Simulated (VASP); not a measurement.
# BaSi3Pd (I4mm) in VASP: single point with r2SCAN

Aim: the single point of BaSi3Pd with r2SCAN.

All numbers are computed with VASP 6.6.1; they aren't measurements. Logs are shortened: lines on timing, memory, paths and dates and some standing lists are left out, and cuts for length are marked.

### Step 1. The cell of the first run

It takes space group I4mm (No. 107, tetragonal). The conventional cell has a = 4.430 Å, b = 4.430 Å, c = 10.239 Å, α = 90.00°, β = 90.00°, γ = 90.00°. Within 4.4 Å of Ba (site symmetry 4mm) lie 13 Si at 3.35 to 3.94 Å and 5 Pd at 3.47 to 3.62 Å. Si (site symmetry 4mm) has 4 Si at 2.59 Å and 1 Pd at 2.68 Å and 4 Ba at 3.35 Å within 3.4 Å. Within 3.3 Å of Si (site symmetry 2mm) lie 2 Pd at 2.47 Å and 6 Si at 2.59 to 3.13 Å. Within 3.3 Å of Pd (site symmetry 4mm) lie 5 Si at 2.47 to 2.68 Å.

### Step 2. Single point, r2SCAN

Contents of POSCAR:

```
BaSi3Pd
1.0
   -2.2151019150      2.2151019150      5.1195043600
    2.2151019150     -2.2151019150      5.1195043600
    2.2151019150      2.2151019150     -5.1195043600
Ba Si Pd
1 3 1
Direct
    0.6154730000      0.6154730000      0.0000000000
    0.0006114900      0.0006114900      0.0000000000
    0.3691734500      0.8691734500      0.5000000000
    0.8691734500      0.3691734500      0.5000000000
    0.2622685900      0.2622685900      0.0000000000
```

Contents of INCAR.step1:

```
PREC = Accurate
ENCUT = 520
ISMEAR = 0
SIGMA = 0.1
LREAL = False
LASPH = True
NELM = 100
NBANDS = 24
GGA = PE
ALGO = Normal
EDIFF = 1E-4
LWAVE = True
LCHARG = False
```

Contents of INCAR.step2:

```
PREC = Accurate
ENCUT = 520
EDIFF = 1E-7
ISMEAR = 0
SIGMA = 0.1
LREAL = False
LASPH = True
NELM = 100
ALGO = Normal
ISIF = 2
LWAVE = False
LCHARG = True
METAGGA = R2SCAN
LMIXTAU = True
LELF = True
LVHAR = True
NBANDS = 24
ISTART = 1
```

Contents of KPOINTS:

```
regular mesh
0
Gamma
  6 6 6
```

Potentials or basis: VASP PAW PBE potentials, release 64 (Ba_sv, Si, Pd).

The run is started by

```sh
$ cat potpaw_PBE.64/Ba_sv/POTCAR potpaw_PBE.64/Si/POTCAR potpaw_PBE.64/Pd/POTCAR > POTCAR
$ cp INCAR.step1 INCAR
$ mpirun -np 1 vasp_std > vasp.out
$ cp INCAR.step2 INCAR
$ mpirun -np 1 vasp_std > vasp.out
```

OUTCAR:

```text
PREC = Accurate
   ENCUT = 520
   EDIFF = 1E-7
   ISMEAR = 0
   LREAL = False
   LASPH = True
   NELM = 100
   ISIF = 2
   METAGGA = R2SCAN
   ISTART = 1

 ion  position               nearest neighbor table
   1  0.615  0.615  0.000-   2 3.35   2 3.35   2 3.35   2 3.35   3 3.36   4 3.36   4 3.36   3 3.36
                             3 3.41   4 3.41   4 3.41   3 3.41   5 3.47   5 3.47   5 3.47   5 3.47
   2  0.001  0.001  0.000-   3 2.59   4 2.59   4 2.59   3 2.59   5 2.68   1 3.35   1 3.35   1 3.35
                             1 3.35   1 3.94
   3  0.369  0.869  0.500-   5 2.47   5 2.47   2 2.59   2 2.59   4 3.13   4 3.13   4 3.13   4 3.13
                             1 3.36   1 3.36   1 3.41   1 3.41
   4  0.869  0.369  0.500-   5 2.47   5 2.47   2 2.59   2 2.59   3 3.13   3 3.13   3 3.13   3 3.13
                             1 3.36   1 3.36   1 3.41   1 3.41
   5  0.262  0.262  0.000-   4 2.47   3 2.47   3 2.47   4 2.47   2 2.68   1 3.47   1 3.47   1 3.47
                             1 3.47   1 3.62

  LATTYP: Found a body centered tetragonal cell.
 ALAT       =     4.4302038300
 C/A-ratio  =     2.3111823096

  Lattice vectors:

 A1 = (  -2.2151019150,   2.2151019150,   5.1195043600)
 A2 = (   2.2151019150,  -2.2151019150,   5.1195043600)
 A3 = (   2.2151019150,   2.2151019150,  -5.1195043600)

Analysis of symmetry for initial positions (statically):
=====================================================================
 Subroutine PRICEL returns:
 Original cell was already a primitive cell.

 Routine SETGRP: Setting up the symmetry group for a
 body centered tetragonal supercell.

 Subroutine GETGRP returns: Found  8 space group operations
 (whereof  8 operations were pure point group operations)
 out of a pool of 16 trial point group operations.

The static configuration has the point symmetry C_4v.

Analysis of symmetry for dynamics (positions and initial velocities):
=====================================================================
 Subroutine PRICEL returns:
 Original cell was already a primitive cell.

 Routine SETGRP: Setting up the symmetry group for a
 body centered tetragonal supercell.

 Subroutine GETGRP returns: Found  8 space group operations
 (whereof  8 operations were pure point group operations)
 out of a pool of 16 trial point group operations.

The dynamic configuration has the point symmetry C_4v.

 Subroutine INISYM returns: Found  8 space group operations
 (whereof  8 operations are pure point group operations),
 and found     1 'primitive' translations

----------------------------------------------------------------------------------------

                                     Primitive cell

  volume of cell :     100.4790

  direct lattice vectors                    reciprocal lattice vectors
    -2.215101915  2.215101915  5.119504360     0.000000000  0.225723248  0.097665704
     2.215101915 -2.215101915  5.119504360     0.225723248  0.000000000  0.097665704
     2.215101915  2.215101915 -5.119504360     0.225723248  0.225723248  0.000000000

  length of vectors
     6.001889526  6.001889526  6.001889526     0.245946284  0.245946284  0.319220879

  position of ions in fractional coordinates (direct lattice)
     0.615473000  0.615473000  0.000000000
     0.000611490  0.000611490  0.000000000
     0.369173450  0.869173450  0.500000000
     0.869173450  0.369173450  0.500000000
     0.262268590  0.262268590  0.000000000

  ion indices of the primitive-cell ions
   primitive index   ion index
                 1           1
                 2           2
                 3           3
                 4           4
                 5           5

----------------------------------------------------------------------------------------

 KPOINTS: regular mesh

Automatic generation of k-mesh.
 Grid dimensions read from file:
 generate k-points for:    6    6    6

 Generating k-lattice:

  Cartesian coordinates                     Fractional coordinates (reciprocal lattice)
     0.000000000  0.037620541  0.016277617     0.166666667  0.000000000  0.000000000
     0.037620541  0.000000000  0.016277617     0.000000000  0.166666667  0.000000000
     0.037620541  0.037620541  0.000000000     0.000000000  0.000000000  0.166666667

  Length of vectors
     0.040991047  0.040991047  0.053203480

  Shift w.r.t. Gamma in fractional coordinates (k-lattice)
     0.000000000  0.000000000  0.000000000

 Subroutine IBZKPT returns following result:
 ===========================================

 Found     30 irreducible k-points:

 Following reciprocal coordinates:
            Coordinates               Weight
  0.000000  0.000000  0.000000      1.000000
  0.166667  0.000000 -0.000000      8.000000
  0.333333  0.000000  0.000000      8.000000
  0.500000  0.000000 -0.000000      4.000000
  0.166667  0.166667 -0.000000      8.000000
  0.333333  0.166667  0.000000     16.000000
[... 16 lines left out ...]
 -0.333333 -0.333333  0.166667      8.000000
 -0.166667 -0.333333  0.166667      8.000000
 [... further k-points ...]
   k-points           NKPTS =     30   k-points in BZ     NKDIM =     30   number of bands    NBANDS=     24
   number of dos      NEDOS =    301   number of ions     NIONS =      5
   total plane-waves  NPLWV = 110592
   dimension x,y,z NGX =    48 NGY =   48 NGZ =   48
   dimension x,y,z NGXF=    96 NGYF=   96 NGZF=   96
   ions per type =               1   3   1
   NGX,Y,Z   is equivalent  to a cutoff of  13.30, 13.30, 13.30 a.u.
   NGXF,Y,Z  is equivalent  to a cutoff of  26.59, 26.59, 26.59 a.u.
 SYSTEM =  unknown system
   PREC   = accura    normal or accurate (medium, high low for compatibility)
   ISTART =      1    job   : 0-new  1-cont  2-samecut
   ICHARG =      0    charge: 1-file 2-atom 10-const
   ISPIN  =      1    spin polarized calculation?
   LNONCOLLINEAR =      F non collinear calculations
   LSORBIT =      F    spin-orbit coupling
   LASPH  =      T    aspherical Exc in radial PAW
   ENCUT  =  520.0 eV  38.22 Ry    6.18 a.u.  11.16 11.16 11.16*2*pi/ulx,y,z
   NELM   =    100;   NELMIN=  2; NELMDL=  0     # of ELM steps
   EDIFF  = 0.1E-06   stopping-criterion for ELM
   LREAL  =      F    real-space projection
   EDIFFG = 0.1E-05   stopping-criterion for IOM
   NSW    =      0    number of steps for IOM
   IBRION =     -1    ionic relax: 0-MD 1-quasi-New 2-CG
   NFREE  =      0    steps in history (QN), initial steepest desc. (CG)
   ISIF   =      2    stress and relaxation
   ISYM   =      2    0-nonsym 1-usesym 2-fastsym
   POTIM  = 0.5000    time-step for ionic-motion
   TEBEG  =    0.0;   TEEND  =   0.0 temperature during run
   PSTRESS=    0.0 pullay stress
   NELECT =      32.0000    total number of electrons
   NUPDOWN=      -1.0000    fix difference up-down
   EMIN   =  10.00;   EMAX   =-10.00  energy-range for DOS
   EFERMI =   0.00;   METHOD = LEGACY
   ISMEAR =     0;   SIGMA  =   0.10  broadening in eV -4-tet -1-fermi 0-gaus
   EFERMI_NEDOS =   21; number of points for ismear=-14 and -15
   IALGO  =     38    algorithm
   IMIX   =      4    mixing-type and parameters
     AMIX     =   0.40;   BMIX     =  1.00
     AMIX_MAG =   1.60;   BMIX_MAG =  1.00
  volume/ion in A,a.u.               =      20.10       135.61
  Fermi-wavevector in a.u.,A,eV,Ry     =   1.117977  2.112671 17.005563  1.249874
  Thomas-Fermi vector in A             =   2.254605
   LORBIT       =      0    0 simple, 1 ext, 2 COOP (PROOUT), +10 PAW based schemes
   METAGGA = R2SCAN    functional components
   LHFCALC =     F    Hartree Fock is set to
   AEXX    =    0.0000 exact exchange contribution
   IVDW    =     0    specifies the selected vdW correction
   LEPSILON=     F    determine dielectric tensor
   LRPA    =     F    only Hartree local field effects (RPA)
 non-spin polarized calculation
 Gauss-broadening in eV      SIGMA  =   0.10
  energy-cutoff  :      520.00
  volume of cell :      100.48
 maximum number of plane-waves:      2717
 NGX is ok and might be reduce to    48
   NGX = 23   NGY = 23   NGZ = 23

 number of electron      32.0000001 magnetization

 Free energy of the ion-electron system (eV)
  ---------------------------------------------------
  ext. energy  EPLUGINS =         0.00000000
  ---------------------------------------------------
  free energy    TOTEN  =       -78.05317824 eV

  energy without entropy =      -78.04312150  energy(sigma->0) =      -78.04814987

 E-fermi :   6.7071     XC(G=0): -11.1350

 val. band max:        6.6953099715   @ k =  -0.1667  -0.3333   0.1667
 cond. band min:       6.7668789053   @ k =  -0.3333   0.1667   0.0000
 fundamental gap:      0.0715689338
 Fermi energy:         6.7070944067

 k-point     1 :       0.0000    0.0000    0.0000
  band No.  band energies     occupation
      1     -21.4737      2.00000
      2      -6.6710      2.00000
      3      -6.2935      2.00000
      4      -6.2935      2.00000
      5      -4.9484      2.00000
      6       0.1075      2.00000
[... 16 lines left out ...]
     23      11.9932      0.00000
     24      13.0074      0.00000

 k-point     2 :       0.1667    0.0000   -0.0000
  band No.  band energies     occupation
      1     -21.4677      2.00000
      2      -6.7134      2.00000
      3      -6.4715      2.00000
      4      -6.2836      2.00000
      5      -4.5595      2.00000
      6      -0.5087      2.00000
[... 16 lines left out ...]
     23      12.0418      0.00000
     24      12.9754      0.00000

 k-point     3 :       0.3333    0.0000    0.0000
  band No.  band energies     occupation
      1     -21.4558      2.00000
      2      -6.8655      2.00000
      3      -6.6141      2.00000
      4      -6.2639      2.00000
      5      -3.8226      2.00000
      6      -1.5706      2.00000
[... 16 lines left out ...]
     23      12.4943      0.00000
     24      12.7056      0.00000

 k-point     4 :       0.5000    0.0000   -0.0000
  band No.  band energies     occupation
      1     -21.4498      2.00000
      2      -6.9576      2.00000
      3      -6.6322      2.00000
      4      -6.2540      2.00000
      5      -3.3638      2.00000
      6      -2.1129      2.00000
[... 16 lines left out ...]
     23      12.2869      0.00000
     24      13.0492      0.00000

 k-point     5 :       0.1667    0.1667   -0.0000
  band No.  band energies     occupation
      1     -21.4617      2.00000
      2      -6.7964      2.00000
      3      -6.4650      2.00000
      4      -6.3956      2.00000
      5      -4.1667      2.00000
      6      -0.6151      2.00000
[... 16 lines left out ...]
     23      11.9686      0.00000
     24      12.4770      0.00000

 k-point     6 :       0.3333    0.1667    0.0000
  band No.  band energies     occupation
      1     -21.4503      2.00000
      2      -6.8483      2.00000
      3      -6.6125      2.00000
      4      -6.3879      2.00000
      5      -3.5564      2.00000
      6      -1.4167      2.00000
[... 16 lines left out ...]
     23      11.7748      0.00000
     24      12.4019      0.00000
[... 379 lines left out ...]
 k-point    21 :      -0.3333    0.5000    0.1667
  band No.  band energies     occupation
      1     -21.4496      2.00000
      2      -6.8691      2.00000
      3      -6.6762      2.00000
      4      -6.3919      2.00000
      5      -3.3870      2.00000
      6      -1.3266      2.00000
[... 16 lines left out ...]
     23      11.8504      0.00000
     24      12.6506      0.00000

 k-point    22 :      -0.1667    0.5000    0.1667
  band No.  band energies     occupation
      1     -21.4549      2.00000
      2      -6.9236      2.00000
      3      -6.6731      2.00000
      4      -6.2685      2.00000
      5      -3.5913      2.00000
      6      -1.4565      2.00000
[... 16 lines left out ...]
     23      11.4178      0.00000
     24      12.3028      0.00000

 k-point    23 :      -0.3333   -0.3333    0.1667
  band No.  band energies     occupation
      1     -21.4603      2.00000
      2      -6.9779      2.00000
      3      -6.4509      2.00000
      4      -6.4138      2.00000
      5      -3.7823      2.00000
      6      -0.5489      2.00000
[... 16 lines left out ...]
     23      11.3539      0.00000
     24      11.7352      0.00000

 k-point    24 :      -0.1667   -0.3333    0.1667
  band No.  band energies     occupation
      1     -21.4663      2.00000
      2      -6.9447      2.00000
      3      -6.4504      2.00000
      4      -6.2903      2.00000
      5      -4.1421      2.00000
      6      -0.5078      2.00000
[... 16 lines left out ...]
     23      11.4803      0.00000
     24      12.1946      0.00000

 [... further k-points ...]
[... 5 lines left out ...]
  --------------------------------------------------------------------------------------
  -------------------------------------------------------------------------------------
  Total       -0.1948260     -0.1948260      0.0901268      0.0000000     -0.0000000     -0.0000000
  in kB       -3.1065779     -3.1065779      1.4371072      0.0000000     -0.0000000     -0.0000000
  external PRESSURE =      -1.5920162 kB  Pullay stress =       0.0000000 kB

 VOLUME and BASIS-vectors are now :
 -----------------------------------------------------------------------------
  energy-cutoff  :      520.00
  volume of cell :      100.48
      direct lattice vectors                 reciprocal lattice vectors
    -2.215101915  2.215101915  5.119504360     0.000000000  0.225723248  0.097665704
     2.215101915 -2.215101915  5.119504360     0.225723248  0.000000000  0.097665704
     2.215101915  2.215101915 -5.119504360     0.225723248  0.225723248  0.000000000

 POSITION                                       TOTAL-FORCE (eV/Angst)
 -----------------------------------------------------------------------------------
      0.00000      0.00000      6.30183         0.000000      0.000000      0.102401
      0.00000      0.00000      0.00626         0.000000      0.000000      0.147107
      2.21510      0.00000      3.77997        -0.000000      0.000000     -0.160827
      0.00000      2.21510      3.77997         0.000000     -0.000000     -0.160827
      0.00000      0.00000      2.68537         0.000000      0.000000      0.072146
 -----------------------------------------------------------------------------------
    total drift:                               -0.000004     -0.000004     -0.000379

  FREE ENERGIE OF THE ION-ELECTRON SYSTEM (eV)
  ---------------------------------------------------
  free  energy   TOTEN  =       -78.0531782411 eV

  energy  without entropy=      -78.0431214976  energy(sigma->0) =      -78.04814987
```

Wall time 16 min (1 thread of AMD EPYC 7R13, shared host); peak memory 0.38 GiB.

Results:

| Item | Value |
| --- | --- |
| Free energy | -78.0532 eV |
| Pressure | -0.2 GPa |
| Largest force | 0.161 eV/Å |
| Band gap on the k mesh | zero (band 16 reaches 8.30 eV, above the bottom of band 17 at 6.15 eV) |

Forces on the atoms (eV/Å):
```
Ba   0.000  0.000  0.102
Si   0.000  0.000  0.147
Si   0.000  0.000 -0.161
Si   0.000  0.000 -0.161
Pd   0.000  0.000  0.072
```

Levels at points of the mesh, in eV from the Fermi level:
```csv
k point,band 13,band 14,band 15,band 16,band 17,band 18,band 19,band 20
"(0.00, 0.00, 0.00)",-3.01,-2.38,-2.38,0.90,0.90,1.01,1.17,4.15
"(0.50, 0.00, 0.00)",-2.90,-2.31,-1.20,-0.22,-0.10,1.77,2.29,2.29
"(0.50, 0.50, 0.00)",-3.13,-2.48,-2.29,-1.95,2.83,4.17,4.29,4.60
"(0.50, 0.50, 0.50)",-2.70,-2.56,-0.33,1.60,1.60,1.68,2.43,2.92
```

Caveat: the PAW data sets were made with another functional, which shifts forces and pressure a little; spin-orbit coupling is left out, which moves the levels of the heavy elements.
